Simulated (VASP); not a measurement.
# KMgH3 (P4/mmm) in VASP: further runs

KMgH3 is run at these levels: r2SCAN; tasks: single point.

Program: VASP 6.6.1. These are calculated values, not measurements. Logs are shortened: lines on timing, memory, paths and dates and some standing lists are left out, and cuts for length are marked.

## 1. The cell of the first run

The structure is tetragonal, space group P4/mmm (No. 123). The conventional cell has a = 4.025 Å, b = 4.025 Å, c = 4.226 Å, α = 90.00°, β = 90.00°, γ = 90.00°. Within 3.7 Å of K (site symmetry 4/mmm) lie 12 H at 2.85 to 2.92 Å and 8 Mg at 3.54 Å. Mg (site symmetry 4/mmm) has 6 H at 2.01 to 2.11 Å within 2.7 Å. H (site symmetry mmm) has 2 Mg at 2.01 Å within 2.7 Å. Within 3.0 Å of H (site symmetry 4/mmm) lie 2 Mg at 2.11 Å and 4 K at 2.85 Å and 8 H at 2.92 Å.

## 2. Single point, r2SCAN (strain +0.000 along x and y, +0.050 along z)

Contents of POSCAR:

```
KMgH3
1.0
    4.0250000000      0.0000000000      0.0000000000
    0.0000000000      4.0250000000      0.0000000000
    0.0000000000      0.0000000000      4.2262500000
K Mg H
1 1 3
Direct
    0.0000000000      0.0000000000      0.0000000000
    0.5000000000      0.5000000000      0.5000000000
    0.0000000000      0.5000000000      0.5000000000
    0.5000000000      0.0000000000      0.5000000000
    0.5000000000      0.5000000000      0.0000000000
```

Contents of INCAR.step1:

```
PREC = Accurate ; ENCUT = 520
ISMEAR = 0 ; SIGMA = 0.05
LREAL = F ; LASPH = T
NELM = 60 ; NBANDS = 15
GGA = PE ; ALGO = Normal
EDIFF = 1E-4 ; LWAVE = T
LCHARG = F
```

Contents of INCAR.step2:

```
PREC = Accurate ; ENCUT = 520
EDIFF = 1E-7 ; ISMEAR = 0
SIGMA = 0.05 ; LREAL = F
LASPH = T ; NELM = 60
ALGO = Normal ; ISIF = 2
LWAVE = F ; LCHARG = F
METAGGA = R2SCAN ; LMIXTAU = T
NBANDS = 15 ; ISTART = 1
```

Contents of KPOINTS:

```
regular mesh
0
Gamma
  6 6 6
```

Potentials or basis: VASP PAW PBE potentials, release 64 (K_sv, Mg, H).

Command:

```sh
$ cat potpaw_PBE.64/K_sv/POTCAR potpaw_PBE.64/Mg/POTCAR potpaw_PBE.64/H/POTCAR > POTCAR
$ cp INCAR.step1 INCAR
$ mpirun -np 1 vasp_std > vasp.out
$ cp INCAR.step2 INCAR
$ mpirun -np 1 vasp_std > vasp.out
```

OUTCAR:

```text
PREC = Accurate
   ENCUT = 520
   EDIFF = 1E-7
   ISMEAR = 0
   LREAL = F
   LASPH = T
   NELM = 60
   ISIF = 2
   METAGGA = R2SCAN
   ISTART = 1

 ion  position               nearest neighbor table
   1  0.000  0.000  0.000-   2 3.54   2 3.54   2 3.54   2 3.54   2 3.54   2 3.54   2 3.54   2 3.54

   2  0.500  0.500  0.500-   3 2.01   4 2.01   4 2.01   3 2.01   5 2.11   5 2.11   1 3.54   1 3.54
                             1 3.54   1 3.54   1 3.54   1 3.54   1 3.54   1 3.54
   3  0.000  0.500  0.500-   2 2.01   2 2.01
   4  0.500  0.000  0.500-   2 2.01   2 2.01
   5  0.500  0.500  0.000-   2 2.11   2 2.11

  LATTYP: Found a simple tetragonal cell.
 ALAT       =     4.0250000000
 C/A-ratio  =     1.0500000000

  Lattice vectors:

 A1 = (   4.0250000000,   0.0000000000,   0.0000000000)
 A2 = (   0.0000000000,   4.0250000000,   0.0000000000)
 A3 = (   0.0000000000,   0.0000000000,   4.2262500000)

Analysis of symmetry for initial positions (statically):
=====================================================================
 Subroutine PRICEL returns:
 Original cell was already a primitive cell.

 Routine SETGRP: Setting up the symmetry group for a
 simple tetragonal supercell.

 Subroutine GETGRP returns: Found 16 space group operations
 (whereof 16 operations were pure point group operations)
 out of a pool of 16 trial point group operations.

The static configuration has the point symmetry D_4h.

Analysis of symmetry for dynamics (positions and initial velocities):
=====================================================================
 Subroutine PRICEL returns:
 Original cell was already a primitive cell.

 Routine SETGRP: Setting up the symmetry group for a
 simple tetragonal supercell.

 Subroutine GETGRP returns: Found 16 space group operations
 (whereof 16 operations were pure point group operations)
 out of a pool of 16 trial point group operations.

The dynamic configuration has the point symmetry D_4h.

 Subroutine INISYM returns: Found 16 space group operations
 (whereof 16 operations are pure point group operations),
 and found     1 'primitive' translations

----------------------------------------------------------------------------------------

                                     Primitive cell

  volume of cell :      68.4679

  direct lattice vectors                    reciprocal lattice vectors
     4.025000000  0.000000000  0.000000000     0.248447205  0.000000000  0.000000000
     0.000000000  4.025000000  0.000000000     0.000000000  0.248447205  0.000000000
     0.000000000  0.000000000  4.226250000     0.000000000  0.000000000  0.236616386

  length of vectors
     4.025000000  4.025000000  4.226250000     0.248447205  0.248447205  0.236616386

  position of ions in fractional coordinates (direct lattice)
     0.000000000  0.000000000  0.000000000
     0.500000000  0.500000000  0.500000000
     0.000000000  0.500000000  0.500000000
     0.500000000  0.000000000  0.500000000
     0.500000000  0.500000000  0.000000000

  ion indices of the primitive-cell ions
   primitive index   ion index
                 1           1
                 2           2
                 3           3
                 4           4
                 5           5

----------------------------------------------------------------------------------------

 KPOINTS: regular mesh

Automatic generation of k-mesh.
 Grid dimensions read from file:
 generate k-points for:    6    6    6

 Generating k-lattice:

  Cartesian coordinates                     Fractional coordinates (reciprocal lattice)
     0.041407867  0.000000000  0.000000000     0.166666667  0.000000000  0.000000000
     0.000000000  0.041407867  0.000000000     0.000000000  0.166666667  0.000000000
     0.000000000  0.000000000  0.039436064     0.000000000  0.000000000  0.166666667

  Length of vectors
     0.041407867  0.041407867  0.039436064

  Shift w.r.t. Gamma in fractional coordinates (k-lattice)
     0.000000000  0.000000000  0.000000000

 Subroutine IBZKPT returns following result:
 ===========================================

 Found     40 irreducible k-points:

 Following reciprocal coordinates:
            Coordinates               Weight
  0.000000  0.000000  0.000000      1.000000
  0.166667  0.000000  0.000000      4.000000
  0.333333  0.000000  0.000000      4.000000
  0.500000  0.000000  0.000000      2.000000
  0.166667  0.166667  0.000000      4.000000
  0.333333  0.166667  0.000000      8.000000
[... 16 lines left out ...]
  0.333333  0.000000  0.333333      8.000000
  0.500000  0.000000  0.333333      4.000000
 [... further k-points ...]
   k-points           NKPTS =     40   k-points in BZ     NKDIM =     40   number of bands    NBANDS=     15
   number of dos      NEDOS =    301   number of ions     NIONS =      5
   total plane-waves  NPLWV =  28800
   dimension x,y,z NGX =    30 NGY =   30 NGZ =   32
   dimension x,y,z NGXF=    60 NGYF=   60 NGZF=   64
   ions per type =               1   1   3
   NGX,Y,Z   is equivalent  to a cutoff of  12.39, 12.39, 12.59 a.u.
   NGXF,Y,Z  is equivalent  to a cutoff of  24.78, 24.78, 25.18 a.u.
 SYSTEM =  unknown system
   PREC   = accura    normal or accurate (medium, high low for compatibility)
   ISTART =      1    job   : 0-new  1-cont  2-samecut
   ICHARG =      0    charge: 1-file 2-atom 10-const
   ISPIN  =      1    spin polarized calculation?
   LNONCOLLINEAR =      F non collinear calculations
   LSORBIT =      F    spin-orbit coupling
   LASPH  =      T    aspherical Exc in radial PAW
   ENCUT  =  520.0 eV  38.22 Ry    6.18 a.u.   7.48  7.48  7.86*2*pi/ulx,y,z
   NELM   =     60;   NELMIN=  2; NELMDL=  0     # of ELM steps
   EDIFF  = 0.1E-06   stopping-criterion for ELM
   LREAL  =      F    real-space projection
   EDIFFG = 0.1E-05   stopping-criterion for IOM
   NSW    =      0    number of steps for IOM
   IBRION =     -1    ionic relax: 0-MD 1-quasi-New 2-CG
   NFREE  =      0    steps in history (QN), initial steepest desc. (CG)
   ISIF   =      2    stress and relaxation
   ISYM   =      2    0-nonsym 1-usesym 2-fastsym
   POTIM  = 0.5000    time-step for ionic-motion
   TEBEG  =    0.0;   TEEND  =   0.0 temperature during run
   PSTRESS=    0.0 pullay stress
   NELECT =      14.0000    total number of electrons
   NUPDOWN=      -1.0000    fix difference up-down
   EMIN   =  10.00;   EMAX   =-10.00  energy-range for DOS
   EFERMI =   0.00;   METHOD = LEGACY
   ISMEAR =     0;   SIGMA  =   0.05  broadening in eV -4-tet -1-fermi 0-gaus
   EFERMI_NEDOS =   21; number of points for ismear=-14 and -15
   IALGO  =     38    algorithm
   IMIX   =      4    mixing-type and parameters
     AMIX     =   0.40;   BMIX     =  1.00
     AMIX_MAG =   1.60;   BMIX_MAG =  1.00
  volume/ion in A,a.u.               =      13.69        92.41
  Fermi-wavevector in a.u.,A,eV,Ry     =   0.964470  1.822583 12.656160  0.930202
  Thomas-Fermi vector in A             =   2.094104
   LORBIT       =      0    0 simple, 1 ext, 2 COOP (PROOUT), +10 PAW based schemes
   METAGGA = R2SCAN    functional components
   LHFCALC =     F    Hartree Fock is set to
   AEXX    =    0.0000 exact exchange contribution
   IVDW    =     0    specifies the selected vdW correction
   LEPSILON=     F    determine dielectric tensor
   LRPA    =     F    only Hartree local field effects (RPA)
 non-spin polarized calculation
 Gauss-broadening in eV      SIGMA  =   0.05
  energy-cutoff  :      520.00
  volume of cell :       68.47
 maximum number of plane-waves:      1868
 NGX is ok and might be reduce to    30
   NGX = 15   NGY = 15   NGZ = 15

 number of electron      13.9999996 magnetization

 Free energy of the ion-electron system (eV)
  ---------------------------------------------------
  ext. energy  EPLUGINS =         0.00000000
  ---------------------------------------------------
  free energy    TOTEN  =       -22.27224525 eV

  energy without entropy =      -22.27224525  energy(sigma->0) =      -22.27224525

 E-fermi :  -0.4618     XC(G=0):  -8.5185

 val. band max:       -0.7158534800   @ k =   0.0000   0.0000   0.5000
 cond. band min:       2.1817893001   @ k =   0.5000   0.5000   0.5000
 fundamental gap:      2.8976427801
 Fermi energy:        -0.4617841789

 k-point     1 :       0.0000    0.0000    0.0000
  band No.  band energies     occupation
      1     -30.9155      2.00000
      2     -13.6268      2.00000
      3     -13.5944      2.00000
      4     -13.5944      2.00000
      5      -6.0300      2.00000
      6      -1.2223      2.00000
      7      -1.0411      2.00000
      8       5.0971      0.00000
      9       5.8061      0.00000
     10       5.8061      0.00000
     11       7.7296      0.00000
     12       8.2854      0.00000
     13       8.9493      0.00000
     14       8.9493      0.00000
     15       9.2662      0.00000

 k-point     2 :       0.1667    0.0000    0.0000
  band No.  band energies     occupation
      1     -30.9128      2.00000
      2     -13.6510      2.00000
      3     -13.6218      2.00000
      4     -13.5897      2.00000
      5      -5.7717      2.00000
      6      -1.5034      2.00000
      7      -1.0754      2.00000
      8       5.0456      0.00000
      9       5.7459      0.00000
     10       5.8924      0.00000
     11       7.3457      0.00000
     12       8.2134      0.00000
     13       8.8205      0.00000
     14       9.0626      0.00000
     15       9.1687      0.00000
[... 365 lines left out ...]
      3     -13.7135      2.00000
      4     -13.5719      2.00000
      5      -4.4158      2.00000
      6      -2.3248      2.00000
      7      -1.9844      2.00000
      8       4.4551      0.00000
      9       5.4661      0.00000
     10       6.0995      0.00000
     11       7.3744      0.00000
     12       8.4582      0.00000
     13       8.5874      0.00000
     14       9.5446      0.00000
     15       9.7373      0.00000

 k-point    24 :       0.5000    0.0000    0.3333
  band No.  band energies     occupation
      1     -30.9000      2.00000
      2     -13.7843      2.00000
      3     -13.7042      2.00000
      4     -13.5673      2.00000
      5      -3.8706      2.00000
      6      -2.9031      2.00000
      7      -1.9588      2.00000
      8       4.0126      0.00000
      9       5.7154      0.00000
     10       6.2965      0.00000
     11       7.3418      0.00000
     12       7.8888      0.00000
     13       8.9155      0.00000
     14       8.9165      0.00000
     15      10.3683      0.00000

 [... further k-points ...]

------------------------ aborting loop because EDIFF is reached ----------------------------------------

  FORCE on cell =-STRESS in cart. coord.  units (eV):
  Direction    XX          YY          ZZ          XY          YZ          ZX
  --------------------------------------------------------------------------------------
  -------------------------------------------------------------------------------------
  Total       -0.7991111     -0.7991111     -1.6255120      0.0000000      0.0000000     -0.0000000
  in kB      -18.6995351    -18.6995351    -38.0376610      0.0000000      0.0000000     -0.0000000
  external PRESSURE =     -25.1455770 kB  Pullay stress =       0.0000000 kB

 VOLUME and BASIS-vectors are now :
 -----------------------------------------------------------------------------
  energy-cutoff  :      520.00
  volume of cell :       68.47
      direct lattice vectors                 reciprocal lattice vectors
     4.025000000  0.000000000  0.000000000     0.248447205  0.000000000  0.000000000
     0.000000000  4.025000000  0.000000000     0.000000000  0.248447205  0.000000000
     0.000000000  0.000000000  4.226250000     0.000000000  0.000000000  0.236616386

 POSITION                                       TOTAL-FORCE (eV/Angst)
 -----------------------------------------------------------------------------------
      0.00000      0.00000      0.00000         0.000000      0.000000      0.000000
      2.01250      2.01250      2.11313         0.000000      0.000000      0.000000
      0.00000      2.01250      2.11313         0.000000      0.000000      0.000000
      2.01250      0.00000      2.11313         0.000000      0.000000      0.000000
      2.01250      2.01250      0.00000         0.000000      0.000000      0.000000
 -----------------------------------------------------------------------------------
    total drift:                               -0.000000     -0.000000     -0.000000

  FREE ENERGIE OF THE ION-ELECTRON SYSTEM (eV)
  ---------------------------------------------------
  free  energy   TOTEN  =       -22.2722452530 eV

  energy  without entropy=      -22.2722452530  energy(sigma->0) =      -22.27224525
```

It took 1.7 min on 1 thread of AMD EPYC 7R13 (Zen 3), shared host; peak memory 0.17 GiB.

What came out:

- Free energy: -22.2722 eV
- Pressure: -2.5 GPa
- Band gap on the k mesh: 2.90 eV (least direct gap 4.79 eV)

Stress tensor (GPa, compression positive):
```
-1.87  0.00  0.00
 0.00 -1.87  0.00
 0.00  0.00 -3.80
```

Levels at points of the mesh, in eV from the valence-band top:
```
           k point  band 3  band 4  band 5  band 6  band 7  band 8  band 9  band 10  band 11  band 12
(0.00, 0.00, 0.00)  -12.88  -12.88   -5.31   -0.51   -0.33    5.81    6.52     6.52     8.45     9.00
(0.50, 0.00, 0.00)  -12.89  -12.86   -3.65   -2.65   -0.03    5.56    6.22     6.49     8.00     9.29
(0.50, 0.50, 0.00)  -13.04  -12.87   -2.55   -1.92   -1.92    4.25    6.45     7.27     7.27     8.13
(0.00, 0.00, 0.50)  -12.87  -12.87   -3.93   -2.57    0.00    6.11    6.11     6.52     8.08     9.18
(0.50, 0.00, 0.50)  -13.02  -12.85   -2.83   -2.01   -1.76    4.22    6.68     7.65     7.77     8.64
(0.50, 0.50, 0.50)  -13.01  -12.98   -2.05   -2.05   -1.90    2.90    6.04     6.24     6.24    10.69
```

Caveat: the cell differs from its parent crystal (strain +0.000 along x and y, +0.050 along z); the PAW data sets were made with another functional, which shifts forces and pressure a little. A k mesh can miss the band edges.

## 3. Single point, r2SCAN (strain +0.025 along x and y, +0.000 along z)

POSCAR: that of step 2 with these lines changed.

```diff
@@ -2,5 +2,5 @@
 1.0
-    4.0250000000      0.0000000000      0.0000000000
-    0.0000000000      4.0250000000      0.0000000000
-    0.0000000000      0.0000000000      4.2262500000
+    4.1256250000      0.0000000000      0.0000000000
+    0.0000000000      4.1256250000      0.0000000000
+    0.0000000000      0.0000000000      4.0250000000
 K Mg H
```

Contents of INCAR.step1:

```
PREC = Accurate ; ENCUT = 520
ISMEAR = 0 ; SIGMA = 0.05
LREAL = False ; LASPH = True
NELM = 80 ; NBANDS = 15
GGA = PE ; ALGO = Normal
EDIFF = 1E-4 ; LWAVE = True
LCHARG = False
```

Contents of INCAR.step2:

```
PREC = Accurate ; ENCUT = 520
EDIFF = 1E-7 ; ISMEAR = 0
SIGMA = 0.05 ; LREAL = False
LASPH = True ; NELM = 80
ALGO = Normal ; ISIF = 2
LWAVE = False ; LCHARG = False
METAGGA = R2SCAN ; LMIXTAU = True
NBANDS = 15 ; ISTART = 1
```

KPOINTS is that of step 2.

Potentials or basis: VASP PAW PBE potentials, release 64 (K_sv, Mg, H).

Command:

```sh
$ cat potpaw_PBE.64/K_sv/POTCAR potpaw_PBE.64/Mg/POTCAR potpaw_PBE.64/H/POTCAR > POTCAR
$ cp INCAR.step1 INCAR
$ mpirun -np 1 vasp_std > vasp.out
$ cp INCAR.step2 INCAR
$ mpirun -np 1 vasp_std > vasp.out
```

Run time: 1.9 min. Hardware: 1 thread of AMD EPYC 7R13 (Zen 3), shared host; peak memory 0.17 GiB.

It converged, with:

```yaml
Free_energy: -22.2816 eV
Pressure: -2.6 GPa
Band_gap_on_the_k_mesh: 2.90 eV (least direct gap 4.86 eV)
```

Stress tensor (GPa, compression positive):
```
-2.93  0.00  0.00
 0.00 -2.93  0.00
 0.00  0.00 -1.92
```

Levels at points of the mesh, in eV from the valence-band top:
```tsv
k point	band 4	band 5	band 6	band 7	band 8	band 9	band 10	band 11
(0.00, 0.00, 0.00)	-12.86	-5.29	-0.44	-0.35	6.17	6.17	6.54	8.59
(0.50, 0.00, 0.00)	-12.85	-3.78	-2.59	0.00	5.84	6.18	6.52	8.07
(0.50, 0.50, 0.00)	-12.83	-2.82	-1.87	-1.87	4.23	6.69	7.72	7.72
(0.00, 0.00, 0.50)	-12.86	-3.63	-2.63	-0.01	5.90	5.90	6.53	7.98
(0.50, 0.00, 0.50)	-12.85	-2.67	-1.95	-1.82	4.25	6.58	7.46	7.53
(0.50, 0.50, 0.50)	-12.98	-2.04	-1.96	-1.96	2.90	6.15	6.15	6.25
```

Caveat: the cell differs from its parent crystal (strain +0.025 along x and y, +0.000 along z); the PAW data sets were made with another functional, which shifts forces and pressure a little. A k mesh can miss the band edges.

[end of part 1 of 2]
